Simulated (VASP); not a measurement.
**MoPd: equation of state with PBEsol**

The system is MoPd.

```xyz
2
Lattice="2.7458 0.0000 0.0000 -1.3729 2.3780 0.0000 0.0000 0.0000 4.5151" Properties=species:S:1:pos:R:3 pbc="T T T"
Pd    0.0000    1.5853    0.0000
Mo    1.3729    0.7927    2.2575
```

The cell comes from a database or a generator and needn't be the stable form of this composition.

```json
{
 "Program": "VASP 6.6.1",
 "Task": "equation of state",
 "Functional": "PBEsol",
 "Potentials or basis": "VASP PAW PBE potentials, release 64 (Pd, Mo_sv)",
 "Cutoff": "520 eV",
 "k mesh": "10 × 10 × 6",
 "Occupations": "fermi-dirac, width 0.05 eV",
 "Spin": "no spin polarisation"
}
```

```yaml
Equilibrium_volume: 14.75 Å³/atom
Bulk_modulus_at_fixed_shape_and_positions: 254 GPa
Pressure_derivative_of_the_bulk_modulus: "4.7 (rough: it moves with the points fitted)"
```

Energy against volume, from the lowest point:
```csv
volume (Å³/atom),energy (meV/atom)
14.151,20.81
14.446,5.15
14.741,0.00
15.035,4.22
15.330,16.80
```

All runs of the series together: 110 s on 1 thread of Intel(R) Xeon(R) Platinum 8559C (Emerald Rapids) (shared host).

Caveat: the cell was scaled at fixed shape and fractional positions, which overstates the stiffness of a crystal with free parameters, most of all of layers and chains; the PAW data sets were made with another functional, which shifts forces and pressure a little.
